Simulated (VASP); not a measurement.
# LiNbO3 (P-1) in VASP: single point with LDA

Aim: the single point of LiNbO3 with LDA.

Program: VASP 6.6.1. These are calculated values, not measurements. Logs are shortened: lines on timing, memory, paths and dates and some standing lists are left out, and cuts for length are marked.

## 1. The cell of the first run

The typed cell holds 10 atoms: a = 5.380 Å, b = 5.422 Å, c = 5.401 Å, α = 57.32°, β = 55.96°, γ = 56.64°.

## 2. Single point, LDA (strain -0.0300 x Voigt [0, 0, 0, 0, 0, 1])

Input file INCAR:

```
ALGO = Normal ; EDIFF = 1E-7
ENCUT = 520 ; GGA = CA
ISIF = 2 ; ISMEAR = 0
LASPH = True ; LCHARG = True
LELF = True ; LREAL = False
LVHAR = True ; LWAVE = False
NBANDS = 45 ; NELM = 60
PREC = Accurate ; SIGMA = 0.05
```

Input file KPOINTS:

```
k-points
0
Gamma
  6 6 6
```

Input file POSCAR:

```
LiNbO3
1.0
    2.5398458414      1.4407603433      4.5184286557
   -2.5842215668      1.5176213544      4.5184286557
    0.0443757255     -2.9583816974      4.5184286558
Li Nb O
2 2 6
Direct
    0.2500000000      0.2500000000      0.2500000000
    0.7500000000      0.7500000000      0.7500000000
    0.0000000000      0.0000000000      0.0000000000
    0.5000000000      0.5000000000      0.5000000000
    0.1254341576      0.3745658424      0.7500000000
    0.7500000000      0.1254341576      0.3745658424
    0.3745658424      0.7500000000      0.1254341576
    0.8745658424      0.6254341576      0.2500000000
    0.2500000000      0.8745658424      0.6254341576
    0.6254341576      0.2500000000      0.8745658424
```

Potentials or basis: VASP PAW LDA potentials, release 64 (Li_sv, Nb_sv, O).

On the command line:

```sh
$ cat potpaw_LDA.64/Li_sv/POTCAR potpaw_LDA.64/Nb_sv/POTCAR potpaw_LDA.64/O/POTCAR > POTCAR
$ mpirun -np 1 vasp_std > vasp.out
```

OUTCAR:

```text
EDIFF = 1E-7
   ENCUT = 520
   GGA = CA
   ISIF = 2
   ISMEAR = 0
   LASPH = True
   LREAL = False
   NELM = 60
   PREC = Accurate

 ion  position               nearest neighbor table
   1  0.250  0.250  0.250-  10 1.90   8 1.92   9 1.95
   2  0.750  0.750  0.750-   7 1.90   5 1.92   6 1.95
   3  0.000  0.000  0.000-   6 1.95   9 1.95   7 1.97  10 1.97   5 1.98   8 1.98
   4  0.500  0.500  0.500-   5 1.95   8 1.95   6 1.96   9 1.96   7 1.99  10 1.99
   5  0.125  0.375  0.750-   2 1.92   4 1.95   3 1.98
   6  0.750  0.125  0.375-   3 1.95   2 1.95   4 1.96
   7  0.375  0.750  0.125-   2 1.90   3 1.97   4 1.99
   8  0.875  0.625  0.250-   1 1.92   4 1.95   3 1.98
   9  0.250  0.875  0.625-   3 1.95   1 1.95   4 1.96
  10  0.625  0.250  0.875-   1 1.90   3 1.97   4 1.99

  LATTYP: Found a triclinic cell.
 ALAT       =     8.9906830182
 B/A-ratio  =     0.5773502692
 C/A-ratio  =     0.5983807607
 COS(alpha) =     0.0081425031
 COS(beta)  =     0.2714778396
 COS(gamma) =     0.8733338796

  Lattice vectors:

 A1 = (  -7.7526647005,   4.5528640629,  -0.0000000001)
 A2 = (  -2.6285972923,   4.4760030518,  -0.0000000001)
 A3 = (  -2.5398458414,  -1.4407603433,  -4.5184286557)

Analysis of symmetry for initial positions (statically):
=====================================================================
 Subroutine PRICEL returns:
 Original cell was already a primitive cell.

 Routine SETGRP: Setting up the symmetry group for a
 triclinic supercell.

 Subroutine GETGRP returns: Found  2 space group operations
 (whereof  2 operations were pure point group operations)
 out of a pool of  2 trial point group operations.

The static configuration has the point symmetry S_2 .

Analysis of symmetry for dynamics (positions and initial velocities):
=====================================================================
 Subroutine PRICEL returns:
 Original cell was already a primitive cell.

 Routine SETGRP: Setting up the symmetry group for a
 triclinic supercell.

 Subroutine GETGRP returns: Found  2 space group operations
 (whereof  2 operations were pure point group operations)
 out of a pool of  2 trial point group operations.

The dynamic configuration has the point symmetry S_2 .

 Subroutine INISYM returns: Found  2 space group operations
 (whereof  2 operations are pure point group operations),
 and found     1 'primitive' translations

----------------------------------------------------------------------------------------

                                     Primitive cell

  volume of cell :     102.7188

  direct lattice vectors                    reciprocal lattice vectors
     2.539845841  1.440760343  4.518428656     0.196891878  0.115627592  0.073771959
    -2.584221567  1.517621354  4.518428656    -0.193510891  0.109771551  0.073771959
     0.044375725 -2.958381697  4.518428656    -0.003380987 -0.225399143  0.073771959

  length of vectors
     5.379851743  5.421952895  5.400943343     0.239955107  0.234389761  0.237188758

  position of ions in fractional coordinates (direct lattice)
     0.250000000  0.250000000  0.250000000
     0.750000000  0.750000000  0.750000000
     0.000000000  0.000000000  0.000000000
     0.500000000  0.500000000  0.500000000
     0.125434158  0.374565842  0.750000000
     0.750000000  0.125434158  0.374565842
     0.374565842  0.750000000  0.125434158
     0.874565842  0.625434158  0.250000000
     0.250000000  0.874565842  0.625434158
     0.625434158  0.250000000  0.874565842

  ion indices of the primitive-cell ions
   primitive index   ion index
                 1           1
                 2           2
                 3           3
                 4           4
                 5           5
                 6           6
                 7           7
                 8           8
                 9           9
                10          10

----------------------------------------------------------------------------------------

 KPOINTS: k-points

Automatic generation of k-mesh.
 Grid dimensions read from file:
 generate k-points for:    6    6    6

 Generating k-lattice:

  Cartesian coordinates                     Fractional coordinates (reciprocal lattice)
     0.032815313  0.019271265  0.012295326     0.166666667  0.000000000  0.000000000
    -0.032251815  0.018295258  0.012295326    -0.000000000  0.166666667  0.000000000
    -0.000563498 -0.037566524  0.012295326     0.000000000  0.000000000  0.166666667

  Length of vectors
     0.039992518  0.039064960  0.039531460

  Shift w.r.t. Gamma in fractional coordinates (k-lattice)
     0.000000000  0.000000000  0.000000000

 Subroutine IBZKPT returns following result:
 ===========================================

 Found    112 irreducible k-points:

 Following reciprocal coordinates:
            Coordinates               Weight
  0.000000  0.000000  0.000000      1.000000
  0.166667 -0.000000 -0.000000      2.000000
  0.333333 -0.000000  0.000000      2.000000
  0.500000 -0.000000  0.000000      1.000000
 -0.000000  0.166667  0.000000      2.000000
  0.166667  0.166667 -0.000000      2.000000
[... 16 lines left out ...]
  0.333333 -0.000000  0.166667      2.000000
  0.500000  0.000000  0.166667      2.000000
 [... further k-points ...]
   k-points           NKPTS =    112   k-points in BZ     NKDIM =    112   number of bands    NBANDS=     45
   number of dos      NEDOS =    301   number of ions     NIONS =     10
   total plane-waves  NPLWV =  64000
   dimension x,y,z NGX =    40 NGY =   40 NGZ =   40
   dimension x,y,z NGXF=    80 NGYF=   80 NGZF=   80
   ions per type =               2   2   6
   NGX,Y,Z   is equivalent  to a cutoff of  12.36, 12.26, 12.31 a.u.
   NGXF,Y,Z  is equivalent  to a cutoff of  24.72, 24.53, 24.62 a.u.
 SYSTEM =  unknown system
   PREC   = accura    normal or accurate (medium, high low for compatibility)
   ISTART =      0    job   : 0-new  1-cont  2-samecut
   ICHARG =      2    charge: 1-file 2-atom 10-const
   ISPIN  =      1    spin polarized calculation?
   LNONCOLLINEAR =      F non collinear calculations
   LSORBIT =      F    spin-orbit coupling
   LASPH  =      T    aspherical Exc in radial PAW
   ENCUT  =  520.0 eV  38.22 Ry    6.18 a.u.  10.00 10.08 10.04*2*pi/ulx,y,z
   NELM   =     60;   NELMIN=  2; NELMDL= -5     # of ELM steps
   EDIFF  = 0.1E-06   stopping-criterion for ELM
   LREAL  =      F    real-space projection
   EDIFFG = 0.1E-05   stopping-criterion for IOM
   NSW    =      0    number of steps for IOM
   IBRION =     -1    ionic relax: 0-MD 1-quasi-New 2-CG
   NFREE  =      0    steps in history (QN), initial steepest desc. (CG)
   ISIF   =      2    stress and relaxation
   ISYM   =      2    0-nonsym 1-usesym 2-fastsym
   POTIM  = 0.5000    time-step for ionic-motion
   TEBEG  =    0.0;   TEEND  =   0.0 temperature during run
   PSTRESS=    0.0 pullay stress
   NELECT =      68.0000    total number of electrons
   NUPDOWN=      -1.0000    fix difference up-down
   EMIN   =  10.00;   EMAX   =-10.00  energy-range for DOS
   EFERMI =   0.00;   METHOD = LEGACY
   ISMEAR =     0;   SIGMA  =   0.05  broadening in eV -4-tet -1-fermi 0-gaus
   EFERMI_NEDOS =   21; number of points for ismear=-14 and -15
   IALGO  =     38    algorithm
   IMIX   =      4    mixing-type and parameters
     AMIX     =   0.40;   BMIX     =  1.00
     AMIX_MAG =   1.60;   BMIX_MAG =  1.00
  volume/ion in A,a.u.               =      10.27        69.32
  Fermi-wavevector in a.u.,A,eV,Ry     =   1.426794  2.696249 27.697922  2.035740
  Thomas-Fermi vector in A             =   2.547032
   LORBIT       =      0    0 simple, 1 ext, 2 COOP (PROOUT), +10 PAW based schemes
   GGA     = CA    functional components
   LHFCALC =     F    Hartree Fock is set to
   AEXX    =    0.0000 exact exchange contribution
   IVDW    =     0    specifies the selected vdW correction
   LEPSILON=     F    determine dielectric tensor
   LRPA    =     F    only Hartree local field effects (RPA)
 non-spin polarized calculation
 Gauss-broadening in eV      SIGMA  =   0.05
  energy-cutoff  :      520.00
  volume of cell :      102.72
 maximum number of plane-waves:      2792
   NGX = 19   NGY = 21   NGZ = 21

 number of electron      67.9999984 magnetization

 Free energy of the ion-electron system (eV)
  ---------------------------------------------------
  ext. energy  EPLUGINS =         0.00000000
  ---------------------------------------------------
  free energy    TOTEN  =       -87.31732206 eV

  energy without entropy =      -87.31732206  energy(sigma->0) =      -87.31732206

 E-fermi :   4.0227     XC(G=0): -11.5077

 val. band max:        3.7877455021   @ k =  -0.1667  -0.0000   0.1667
 cond. band min:       6.3691460825   @ k =   0.0000   0.5000   0.5000
 fundamental gap:      2.5814005804
 Fermi energy:         4.0226813925

 k-point     1 :       0.0000    0.0000    0.0000
  band No.  band energies     occupation
      1     -50.1699      2.00000
      2     -50.1505      2.00000
      3     -37.7676      2.00000
      4     -37.7647      2.00000
      5     -26.6891      2.00000
      6     -26.6493      2.00000
[... 37 lines left out ...]
     44      14.6980      0.00000
     45      15.0006      0.00000

 k-point     2 :       0.1667   -0.0000   -0.0000
  band No.  band energies     occupation
      1     -50.1686      2.00000
      2     -50.1518      2.00000
      3     -37.7675      2.00000
      4     -37.7648      2.00000
      5     -26.6759      2.00000
      6     -26.6364      2.00000
[... 37 lines left out ...]
     44      14.5401      0.00000
     45      15.0503      0.00000

 k-point     3 :       0.3333   -0.0000    0.0000
  band No.  band energies     occupation
      1     -50.1650      2.00000
      2     -50.1553      2.00000
      3     -37.7670      2.00000
      4     -37.7654      2.00000
      5     -26.6394      2.00000
      6     -26.6012      2.00000
[... 37 lines left out ...]
     44      14.0453      0.00000
     45      14.2104      0.00000

 k-point     4 :       0.5000   -0.0000    0.0000
  band No.  band energies     occupation
      1     -50.1602      2.00000
      2     -50.1601      2.00000
      3     -37.7662      2.00000
      4     -37.7662      2.00000
      5     -26.5946      2.00000
      6     -26.5833      2.00000
[... 901 lines left out ...]
     44      14.1597      0.00000
     45      14.6743      0.00000

 k-point    23 :       0.3333   -0.0000    0.1667
  band No.  band energies     occupation
      1     -50.1661      2.00000
      2     -50.1542      2.00000
      3     -37.7671      2.00000
      4     -37.7653      2.00000
      5     -26.6810      2.00000
      6     -26.6407      2.00000
[... 37 lines left out ...]
     44      13.5174      0.00000
     45      14.3718      0.00000

 k-point    24 :       0.5000    0.0000    0.1667
  band No.  band energies     occupation
      1     -50.1621      2.00000
      2     -50.1582      2.00000
      3     -37.7665      2.00000
      4     -37.7659      2.00000
      5     -26.6451      2.00000
      6     -26.6052      2.00000
[... 37 lines left out ...]
     44      13.5838      0.00000
     45      14.0697      0.00000

 [... further k-points ...]

------------------------ aborting loop because EDIFF is reached ----------------------------------------

  FORCE on cell =-STRESS in cart. coord.  units (eV):
  Direction    XX          YY          ZZ          XY          YZ          ZX
  --------------------------------------------------------------------------------------
  -------------------------------------------------------------------------------------
  Total        0.2009882      0.1825350      0.1422016      2.4269247     -0.0085154     -0.7388674
  in kB        3.1349541      2.8471259      2.2180182     37.8544443     -0.1328213    -11.5246324
  external PRESSURE =       2.7333661 kB  Pullay stress =       0.0000000 kB

 VOLUME and BASIS-vectors are now :
 -----------------------------------------------------------------------------
  energy-cutoff  :      520.00
  volume of cell :      102.72
      direct lattice vectors                 reciprocal lattice vectors
     2.539845841  1.440760343  4.518428656     0.196891878  0.115627592  0.073771959
    -2.584221567  1.517621354  4.518428656    -0.193510891  0.109771551  0.073771959
     0.044375725 -2.958381697  4.518428656    -0.003380987 -0.225399143  0.073771959

 POSITION                                       TOTAL-FORCE (eV/Angst)
 -----------------------------------------------------------------------------------
      0.00000      0.00000      3.38882        -0.006267     -0.073773      0.000007
      0.00000      0.00000     10.16646         0.006267      0.073773     -0.000007
      0.00000      0.00000      0.00000        -0.000000      0.000000     -0.000000
      0.00000      0.00000      6.77764         0.000000     -0.000000     -0.000000
     -0.61610     -1.46962      5.64804        -0.011422     -0.164236     -0.112892
      1.59736      0.16282      5.64804        -0.033022     -0.126111      0.066829
     -0.98126      1.30679      5.64804         0.021440     -0.108647      0.046658
      0.61610      1.46962      7.90725         0.011422      0.164236      0.112892
     -1.59736     -0.16282      7.90725         0.033022      0.126111     -0.066829
      0.98126     -1.30679      7.90725        -0.021440      0.108647     -0.046658
 -----------------------------------------------------------------------------------
    total drift:                                0.000000      0.000000      0.000000

  FREE ENERGIE OF THE ION-ELECTRON SYSTEM (eV)
  ---------------------------------------------------
  free  energy   TOTEN  =       -87.3173220592 eV

  energy  without entropy=      -87.3173220592  energy(sigma->0) =      -87.31732206
```

It took 22 min on 1 thread of Intel Xeon 8259CL, shared host; peak memory 0.49 GiB.

What came out:

| Item | Value |
| --- | --- |
| Free energy | -87.3173 eV |
| Largest force | 0.200 eV/Å |
| Band gap on the k mesh | 2.58 eV (least direct gap 2.64 eV) |

Forces in eV/Å, atoms in the order of the input:
```
Li  -0.006 -0.074  0.000
Li   0.006  0.074  0.000
Nb   0.000  0.000  0.000
Nb   0.000  0.000  0.000
O   -0.011 -0.164 -0.113
O   -0.033 -0.126  0.067
O    0.021 -0.109  0.047
O    0.011  0.164  0.113
O    0.033  0.126 -0.067
O   -0.021  0.109 -0.047
```

Levels at points of the mesh, in eV from the valence-band top:
```
           k point  band 32  band 33  band 34  band 35  band 36  band 37
(0.00, 0.00, 0.00)    -0.22    -0.21    -0.01     2.63     2.65     2.82
(0.50, 0.00, 0.00)    -0.38    -0.27    -0.18     4.20     4.23     4.33
(0.00, 0.50, 0.00)    -0.25    -0.23    -0.22     4.26     4.28     4.30
(0.50, 0.50, 0.00)    -0.47    -0.34    -0.29     2.59     3.69     4.06
(0.00, 0.00, 0.50)    -0.32    -0.29    -0.16     4.22     4.27     4.30
(0.50, 0.00, 0.50)    -0.44    -0.36    -0.36     2.60     3.66     4.12
(0.00, 0.50, 0.50)    -0.48    -0.33    -0.24     2.58     3.71     4.02
(0.50, 0.50, 0.50)    -0.35    -0.31    -0.31     4.28     4.28     4.59
```

Caveat: the cell differs from its parent crystal (strain -0.0300 x Voigt [0, 0, 0, 0, 0, 1]); the cutoff is under 1.25 times the usual one of these potentials, so pressure, stress and relaxed cells hold a basis-set (Pulay) error. A k mesh can miss the band edges.
